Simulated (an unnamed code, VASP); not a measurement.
# MgO (Periclase) in two plane-wave programs, part 2 of 2

Wanted: the spread between two codes on one cell, functional and k mesh. The cell is taken from a series of runs on this material, whose earlier steps may have relaxed, scaled, displaced or heated it; both programs get it as it stands.

VASP 6.6.1 and the unnamed code.

So far: The starting structure; VASP: zone-centre phonons, LDA.

## Step 3: unnamed code: zone-centre phonons, LDA

Level of this step: the unnamed code beside VASP: Kohn-Sham DFT, plane waves, LDA (unnamed code).

Unnamed-code runs on norm-conserving files, of PseudoDojo where its log says so.

The same cell, functional (in two slightly different forms) and mesh now go to the unnamed code, which takes its cutoff from its data sets.

Contents of input.yaml:

```yaml
crystal:
  lattice:
    - [-2.080749419, 0.0, 2.080749419]
    - [0.0, 2.080749419, 2.080749419]
    - [-2.080749419, 2.080749419, 0.0]
  atoms:
    - { symbol: Mg, position: [0.0, 0.0, 0.0] }
    - { symbol: O, position: [0.5, 0.5, 0.5] }
kpoints:
  mp_grid: { grid: [8, 8, 8] }
hamiltonian:
  xc: lda
  pseudopotentials: { kind: nc, accuracy: standard }
scf:
  occupations: { method: fixed }
output:
  eigenvalues: true
phonons:
  method: dfpt
  dielectric: true
  rigid_motions: translations
  qmesh: [4, 4, 4]
  temperatures: { t_max: 1000, t_step: 50 }
  qpath:
    path:
      - [[0.0, 0.0, 0.0], [0.0, 0.5, 0.5], [0.0, 0.625, 0.375]]
      - [[-0.375, 0.375, 0.0], [0.0, 0.0, 0.0], [0.0, 0.5, 0.0], [-0.25, 0.5, 0.25], [0.0, 0.5, 0.5]]
    npoints: 12
```

Run with:

```sh
dft run input.yaml --threads 2 --pin off --max-ram 4096MiB --backend cpu --events-out ev --progress --plain --runs-dir out
```

Log:

```text
Engine: dft, aarch64-unknown-linux-gnu
Pseudopotentials: kind: nc
Pseudopotential: Mg, nc, valence charge 10, recommended cutoff 1142.878222 eV (normal), Mg.nc.paw (PseudoDojo's, or run here from an input of PseudoDojo's; its table is named by hamiltonian.pseudopotentials.accuracy)
Pseudopotential: O, nc, valence charge 6, recommended cutoff 1142.878222 eV (normal), O.nc.paw (PseudoDojo's, or run here from an input of PseudoDojo's; its table is named by hamiltonian.pseudopotentials.accuracy)
Functional definition: SPW92
  exchange = slater_x
  correlation = pw_c
Crystal: 2 atoms, lattice volume = 18.017 Å³
Basis set: ecut = 1142.878222 eV, 1591 PW (Γ), exchange–correlation on 72×72×72 points (8 copies of the dense FFT grid, shifted against one another)
Bands: 12, of which v1, the nominal top of the filled ones, is band 8 counted from 1 (7 counted from 0)
Symmetry: 48 space group operations
k-points: 59 of 512 (irreducible under 8 space group operations, time reversal used)
Non-local potential: Mg, projectors of the file, l = 0: 2, l = 1: 2
Non-local potential: O, projectors of the file, l = 0: 2, l = 1: 2, l = 2: 1
Initial density: superposition of atomic densities (chi_scale 0.1, normalization cell, long waves kept (reshape's long-wave potential 0.00 eV rms))
Initial wavefunctions: pseudopotential atomic-orbital guess
Functional: x = slater, c = lda
SCF iter   1: F=—  HF=-2066.168515 eV  |F-HF|=—  |Δ(HF+E_count)|=         —  Δρ=9.47e-2  dr2=7.10e-1  ethr=3.10e-3  ⟨swp⟩=5.2  Hψ=3764  notcnv=0  defer=110
preconditioner: auto → none  [insulator: Δε(μ)=5.007 eV  Ē_g=18.604 eV  n_scr=8 (ndim 8)  ℏωp=24.7 eV  f_vac=0.000  ε∞_Penn≈2.8]
SCF iter   2: F=—  HF=-2065.856201 eV  |F-HF|=—  |Δ(HF+E_count)|=   3.12e-1  Δρ=3.19e-2  dr2=8.33e-2  ethr=3.10e-3  ⟨swp⟩=2.5  Hψ=1629  notcnv=0  defer=114
SCF iter   3: F=—  HF=-2065.828059 eV  |F-HF|=—  |Δ(HF+E_count)|=   2.81e-2  Δρ=7.02e-3  dr2=2.78e-3  ethr=5.20e-4  ⟨swp⟩=2.0  Hψ=1209  notcnv=0  defer=116
SCF iter   4: F=—  HF=-2065.828403 eV  |F-HF|=—  |Δ(HF+E_count)|=   3.44e-4  Δρ=3.78e-3  dr2=1.80e-3  ethr=1.74e-5  ⟨swp⟩=2.0  Hψ=1048  notcnv=0  defer=116
SCF iter   5: F=—  HF=-2065.827868 eV  |F-HF|=—  |Δ(HF+E_count)|=   5.35e-4  Δρ=2.35e-4  dr2=1.59e-6  ethr=1.13e-5  ⟨swp⟩=2.0  Hψ=1048  notcnv=0  defer=116
SCF iter   6: F=—  HF=-2065.827871 eV  |F-HF|=—  |Δ(HF+E_count)|=   3.17e-6  Δρ=5.04e-5  dr2=7.29e-8  ethr=9.92e-9  ⟨swp⟩=2.1  Hψ=927  notcnv=0  defer=32
SCF iter   7: F=—  HF=-2065.827871 eV  |F-HF|=—  |Δ(HF+E_count)|=   4.73e-8  Δρ=2.88e-6  dr2=4.16e-10  ethr=4.56e-10  ⟨swp⟩=1.3  Hψ=786  notcnv=0  defer=31
SCF iter   8: F=-2065.827871 eV  HF=-2065.827871 eV  |F-HF|=1.36e-12  |Δ(HF+E_count)|=  2.33e-10  Δρ=2.23e-7  dr2=2.51e-12  ethr=1.00e-12  ⟨swp⟩=8.4  Hψ=4131  notcnv=0
SCF 1 converged in 8 iterations: F = -2065.827871 eV  dr2 = 2.51e-12
DFPT response loops at Γ: preconditioner auto → none (the input reference at scf.mixing.eps_inf says where Resta's filter doesn't serve); β = 0.50; Broyden in place of MSR1
── the response to a field inside a basis, on 8×8×8 k-points: an SCF that follows is theirs, and a resumed run solves both again ──
Bands: 9, of which v1, the nominal top of the filled ones, is band 8 counted from 1 (7 counted from 0)
k-points: 60 of 512 (irreducible under 12 space group operations)
Initial density: handed on by an earlier stage of this run
Initial wavefunctions: pseudopotential atomic-orbital guess (no wavefunctions were taken with the density)
Eigensolver: Dense (60 Hₖ)
SCF iter   1: F=—  HF=-2065.825349 eV  |F-HF|=—  |Δ(HF+E_count)|=         —  Δρ=9.74e-5  dr2=1.48e-7  ethr=1.00e-1
preconditioner: auto → none  [insulator: Δε(μ)=5.343 eV  Ē_g=14.760 eV  n_scr=8 (ndim 8)  ℏωp=24.7 eV  f_vac=0.000  ε∞_Penn≈3.8]
SCF iter   2: F=-2065.825349 eV  HF=-2065.825349 eV  |F-HF|=1.36e-7  |Δ(HF+E_count)|=   4.03e-7  Δρ=4.87e-5  dr2=3.48e-8  ethr=9.26e-10
SCF 1 converged in 2 iterations: F = -2065.825349 eV  dr2 = 3.48e-8
DFPT response loops at Γ: mixed as the last ones told, above
NSCF: frozen V_eff on 29 k-points
NSCF: frozen V_eff on 576 k-points
DFPT response loops at q = (0, 0, 0.25) (fractional): mixed as the last ones told, above
NSCF: frozen V_eff on 300 k-points
DFPT response loops at q = (0, 0, -0.5) (fractional): mixed as the last ones told, above
NSCF: frozen V_eff on 328 k-points
DFPT response loops at q = (0, 0.25, 0.25) (fractional): mixed as the last ones told, above
NSCF: frozen V_eff on 1024 k-points
DFPT response loops at q = (0, 0.25, -0.5) (fractional): mixed as the last ones told, above
NSCF: frozen V_eff on 576 k-points
DFPT response loops at q = (0, 0.25, -0.25) (fractional): mixed as the last ones told, above
NSCF: frozen V_eff on 190 k-points
DFPT response loops at q = (0, -0.5, -0.5) (fractional): mixed as the last ones told, above
NSCF: frozen V_eff on 328 k-points
DFPT response loops at q = (0.25, -0.5, -0.25) (fractional): mixed as the last ones told, above
SCF converged after 8 iterations
Free energy (F): -2065.827871 eV
Harris-Foulkes:  -2065.827871 eV  (|F-HF|=1.36e-12)
Internal energy: -2065.827871 eV  (E = F + TS)
E sigma→0 (E₀):  -2065.827871 eV
Fermi energy:    8.144800 eV
--- Per-component energies (eV) ---
  E_band       = -289.418946
  E_kinetic    = 1230.249456
  E_local      = -1648.703242  (includes V_loc(G=0)·N_el)
  E_nonlocal   = -569.885799
  E_hartree    = 552.970483
  E_xc         = -325.425977
  E_vxc        = -407.020271  (∫ρ·V_xc dr)
  E_ewald      = -1305.032792
  E_smearing   = -0.000000  (= −TS)
  E_closure    = -0.000000  (closes the sum)
  Σ components = -2065.827871   (vs F -2065.827871, Δ=0.00e0)
--- Band table (eV; the first three rows and the last of 59) ---
  k-point 0: bands = [... 4 lower, -8.9801, 8.1448, 8.1448, 8.1448, 13.1978, 24.0439, 24.0439, 24.0439]
  k-point 1: bands = [... 4 lower, -8.7936, 7.1759, 8.0356, 8.0356, 14.0912, 22.3266, 24.4129, 24.4129]
  k-point 2: bands = [... 4 lower, -8.3063, 5.4021, 7.7842, 7.7842, 15.4861, 20.7940, 24.9157, 24.9157]
  k-point 58: bands = [... 4 lower, -7.2504, 3.8927, 6.7368, 6.7368, 17.1919, 18.2720, 21.4131, 27.3373]
--- Phonons (Γ-DFPT): 2 representative perturbations + reference, on 59 of 512 k-points (Σ response iterations 6) ---
  k mesh reduced under 8 symmetry operations, with k and −k counted as one. Each operation leaves every solved perturbation unchanged. A smaller set is not considered because the run solves the response to a homogeneous field
  ASR residual: 2.913e-4 → 0.000e0 eV/Å²; symmetrization residual: 5.979e-6 eV/Å²
  ASR residual per site (eV/Å²): 2.91e-4 1.51e-4
  Γ frequencies (cm⁻¹): 0.00 0.00 0.00 408.28 408.28 408.28
  ε∞ (high-frequency dielectric tensor):
        3.173119    -0.000000    -0.000000
       -0.000000     3.173119     0.000000
       -0.000000     0.000000     3.173119
  ε⁰ (static dielectric tensor: ions relaxed, cell fixed):
        9.774469     0.000000     0.000000
        0.000000     9.774469     0.000000
        0.000000     0.000000     9.774469
  ε⁰ − ε∞ (ionic part):
        6.601350     0.000000     0.000000
        0.000000     6.601350     0.000000
        0.000000     0.000000     6.601350
  softest optical mode at Γ: 408.28 cm⁻¹; the repairs (sum rule, projections) moved no ω² at Γ by more than (1.97 cm⁻¹)²
  Born effective charges Z* (e; rows j = field, columns β = displacement):
    site 0:
         1.97165    0.00000   -0.00000
         0.00000    1.97165    0.00000
         0.00000    0.00000    1.97165
    site 1:
        -1.97165   -0.00000    0.00000
        -0.00000   -1.97165   -0.00000
        -0.00000   -0.00000   -1.97165
  Z* charge neutrality: 2.718e-5 e pre-enforcement
  solved inside a basis spanned on kpoints, on 8×8×8 k-points, its susceptibility summed on 12×12×12: ε∞ is read to err by 6.7e-3, Z* by 1.0e-2 e (field_mesh: kpoints solves on kpoints); Z* is corrected for what the basis lacks
  optical modes at Γ without the LO–TO term, one row a degenerate level:
      ω (cm⁻¹)  modes    IR ((D/Å)²/amu)
        408.28      3            27.8871
  optical modes at Γ + LO–TO along q̂ = [1.0000, 0.0000, 0.0000]:
      ω (cm⁻¹)  modes    IR ((D/Å)²/amu)
        408.28      2            18.5914
        716.58      1             9.2957
  optical modes at Γ + LO–TO along q̂ = [0.0000, 1.0000, 0.0000]:
      ω (cm⁻¹)  modes    IR ((D/Å)²/amu)
        408.28      2            18.5914
        716.58      1             9.2957
  optical modes at Γ + LO–TO along q̂ = [0.0000, 0.0000, 1.0000]:
      ω (cm⁻¹)  modes    IR ((D/Å)²/amu)
        408.28      2            18.5914
        716.58      1             9.2957
--- Phonons (arbitrary-q DFPT): 8 irreducible q on the 4×4×4 mesh ---
  q = [0.0000, 0.0000, 0.0000] (star 1, of the zone-centre solve; hermiticity 2.02e-6, symmetrization 6.76e-15): 0.00 0.00 0.00 408.28 408.28 408.28
  q = [0.0000, 0.0000, 0.2500] (star 8, 2 solved perturbations on 288 of 512 k-point pairs; hermiticity 6.05e-7, symmetrization 2.60e-13): 187.44 187.44 329.49 397.92 397.92 682.23
  q = [0.0000, 0.0000, -0.5000] (star 4, 2 solved perturbations on 150 of 512 k-point pairs; hermiticity 2.01e-13, symmetrization 1.77e-13): 284.27 284.27 370.10 370.10 551.29 575.68
  q = [0.0000, 0.2500, 0.2500] (star 6, 4 solved perturbations in 528 linear systems a pass and spin channel, the states on 164 of 512 k-point pairs; hermiticity 7.83e-7, symmetrization 4.01e-13): 218.72 218.72 334.78 432.22 432.22 626.07
  q = [0.0000, 0.2500, -0.5000] (star 24, 4 solved perturbations in 1600 linear systems a pass and spin channel, the states on 512 of 512 k-point pairs; hermiticity 6.42e-7, symmetrization 1.18e-13): 284.93 335.81 420.27 446.60 454.36 561.29
  q = [0.0000, 0.2500, -0.2500] (star 12, 4 solved perturbations in 904 linear systems a pass and spin channel, the states on 288 of 512 k-point pairs; hermiticity 9.28e-7, symmetrization 1.93e-13): 274.78 324.10 379.26 419.29 468.43 592.68
  q = [0.0000, -0.5000, -0.5000] (star 3, 4 solved perturbations in 308 linear systems a pass and spin channel, the states on 95 of 512 k-point pairs; hermiticity 9.55e-7, symmetrization 4.41e-13): 292.49 292.49 432.97 457.10 457.10 553.39
  q = [0.2500, -0.5000, -0.2500] (star 6, 4 solved perturbations in 502 linear systems a pass and spin channel, the states on 164 of 512 k-point pairs; hermiticity 8.96e-7, symmetrization 2.53e-13): 352.88 382.30 382.30 448.91 506.18 506.18
  sum rule: each row above includes the acoustic sum rule's correction from the zone centre's row sums; it moved no ω² by more than (1.81 cm⁻¹)²
  mesh force constants: q→R imaginary residual 2.12e-18; ASR residual 2.913e-4 → 0.000e0 eV/Å²; symmetrization residual 3.553e-15 eV/Å²
  interpolated dispersion: 75 rows × 6 modes
  density of states and harmonic sums: on the 28×28×28 q-mesh, interpolated from the force constants of a 4×4×4 supercell (with the dipole–dipole term)
  largest difference from the sums on the solved wave vectors: F 7.67e-3 eV, S 1.18e-5 and C_V 3.95e-6 eV/K
  zero-point energy: 0.150190 eV/cell   skipped modes (ω ≤ 0): 3   left out of the sums: 2.28e-5 of the cell's modes: C_V's classical limit lies that fraction below 3 k_B per atom; for a crystal, a wire or a layer, F and S can be off by more, and a phonons.interpolated_qmesh denser along its periods is the remedy for the sampling
```

Run time: 5.1 min. Hardware: 2 threads of Arm Neoverse N1, shared host; peak memory 1 GiB.

In the SCF lines HF is the Harris–Foulkes energy and dr2 the Hartree energy of the density residual, in eV; the loop may stop once dr2 is under the threshold and the program's other checks hold. Hψ counts applications of the Hamiltonian.

## Step 4: Side by side

Known differences besides the potentials themselves: fixed occupations in the unnamed code, narrow Gaussian smearing in VASP; VASP's run holds the zone centre alone; VASP's response is taken on the typed mesh, the unnamed code refines its own for the field response alone; the data sets hold 16 valence electrons in the unnamed code (on norm-conserving files, of PseudoDojo where its log says so) and 8 in VASP; the cutoff is 1142.88 eV in the unnamed code and 600 eV in VASP; VASP's log shows a relativistic correction to its local exchange, the unnamed code's none. Total energies have different zeros and are not compared.

Both answers:

```
                                     quantity  unnamed  VASP  difference
                                        ε∞ xx    3.17   3.11     +2.19 %
                                        ε∞ yy    3.17   3.11     +2.19 %
                                        ε∞ zz    3.17   3.11     +2.19 %
Born charge of Mg1 (mean of the diagonal) (e)    1.97   1.95       +0.02
 Born charge of O2 (mean of the diagonal) (e)   -1.97  -1.95       -0.02
                   optical mode 1 to 3 (cm⁻¹)   408.3  412.4     -0.99 %
```

Modes are paired by rising frequency, not by their patterns, so a pair may set unlike modes beside each other; they are those without the splitting of longitudinal modes.

## Step 5: Outcome

```
r.m.s. difference of the optical zone-centre modes, each program's sorted by frequency (zone-centre phonons, LDA) : 4.1 cm⁻¹
difference in ε∞ xx (zone-centre phonons, LDA)                                                                    : +2.2 %
```

The r.m.s. difference of the optical zone-centre modes, each program's sorted by frequency is 4.1 cm⁻¹ (zone-centre phonons, LDA). The data sets hold unlike numbers of valence electrons (16 in the unnamed code and 8 in VASP), so part of the differences may come from the potentials. Among the rows given in per cent, the largest difference of the zone-centre phonons, LDA pair is in ε∞ xx, +2.2 %. How closely two codes agree says nothing of how well the functional describes the real material.

[Lines on the potential files, build, host, timing and source positions are cut from VASP's logs without a mark.]

[Logs are printed without paths, hosts, clocks, repeated set-up lines and the standing remarks that a program may print on its own settings, such as how far it seeks lower states.]

[Hosts, paths, dates, database ids (printed as entryN), source tags and the programs' standing remarks are cut or masked in the printed files.]

[VASP runs that did not converge can be left out without a line of their own.]
